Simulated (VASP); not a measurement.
# InSe: convergence, self-consistent run

InSe, R3m (no. 160), 4 atoms in the cell. TPSS; PAW potentials In_d, Se (PBE set). VASP 6.6.1. The cell is changed on purpose: last atom moved by 0.05 Å along z, cell strained by +1.5% along z.

Wanted: energy within 2 meV/atom.

What the run is for: energy; Accuracy asked: standard.

POSCAR:
```
InSe
1.0
    2.0000000000      1.1547005384      8.5666000000
   -2.0000000000      1.1547005384      8.5666000000
    0.0000000000     -2.3094010768      8.5666000000
In Se
2 2
Direct
    0.8886000000      0.8886000000      0.8886000000
    0.0000000000      0.0000000000      0.0000000000
    0.1719000000      0.1719000000      0.1719000000
    0.3854747200      0.3854747200      0.3854747200
```

The series start from Plane-wave cutoff (eV): 310; k-point mesh: 7 × 7 × 7; Precision mode (PREC): Accurate; Electronic threshold (eV): 1e-6; Bands in all (NBANDS): 31; Aspherical gradient terms in the spheres (LASPH): yes; Electronic algorithm: ALGO=Normal; Support grid and gradient cutoff: ADDGRID=False GGA_COMPAT=False; Density mixing: defaults. Each series keeps the choices made before it, and each single choice may use up half of a tolerance.

## Plane-wave cutoff (eV)

| Plane-wave cutoff (eV) | Energy less reference (meV/atom) | SCF iterations | Time (s) |
|---|---|---|---|
| 190 | 120.1 | 21 | 108 |
| 240 | 7.2 | 20 | 192 |
| 280 | 5.3 | 21 | 206 |
| 310 | 6.4 | 22 | 373 |
| 360 | 10.3 | 22 | 406 |
| 420 | 12.1 | 18 | 522 |
| 500 | 8.5 | 18 | 1062 |
| 620 (reference) | 0.0 | 22 | 1250 |

## k-point mesh

| k-point mesh | Energy less reference (meV/atom) | SCF iterations | Time (s) |
|---|---|---|---|
| 2 × 2 × 2 | 324.8 | 20 | 131 |
| 3 × 3 × 3 | 75.0 | 20 | 250 |
| 4 × 4 × 4 | 18.4 | 19 | 467 |
| 5 × 5 × 5 | 4.6 | 22 | 798 |
| 7 × 7 × 7 | 0.4 | 22 | 1250 |
| 8 × 8 × 8 | 0.1 | 22 | 2144 |
| 10 × 10 × 10 (reference) | 0.0 | 22 | 2970 |

## Question

The rows run from the loosest to the tightest. For each series: choose the loosest value from which every tighter one stays within half of the tolerance.

## Answer

- Plane-wave cutoff (eV): 620, the tightest run, since the next looser one is off by more than half of the tolerance (convergence isn't shown beyond it)
- k-point mesh: 7 × 7 × 7

A joint check of all choices isn't shown.

## The input

INCAR:
```
ADDGRID = F
ALGO = Normal
EDIFF = 1E-6
EFERMI = MIDGAP
ENCUT = 620
GGA_COMPAT = F
ISIF = 2
ISMEAR = 0
KPAR = 8
LASPH = T
LCHARG = F
LMIXTAU = T
LREAL = F
LWAVE = F
METAGGA = TPSS
NBANDS = 31
NELM = 120
PREC = Accurate
SIGMA = 0.03
```

KPOINTS:
```
Automatic mesh
0
Gamma
  7 7 7
  0 0 0
```

Commands:
```
cat potpaw_PBE.64/In_d/POTCAR potpaw_PBE.64/Se/POTCAR > POTCAR
mpirun -np 8 vasp_std > vasp.out
```

The chosen input took VASP 6.6.1 1250 s on 8 cores (AMD EPYC 7R13 (Zen 3)), a shared host.

## An input that fails: cutoff far too low

It runs to its end, but against the unchanged starting input it is off by 28054.5 meV/atom in the energy.

Changes against the starting input:
```
- NELM = 120
- ENCUT = 310
+ NELM = 74
+ ENCUT = 110
```
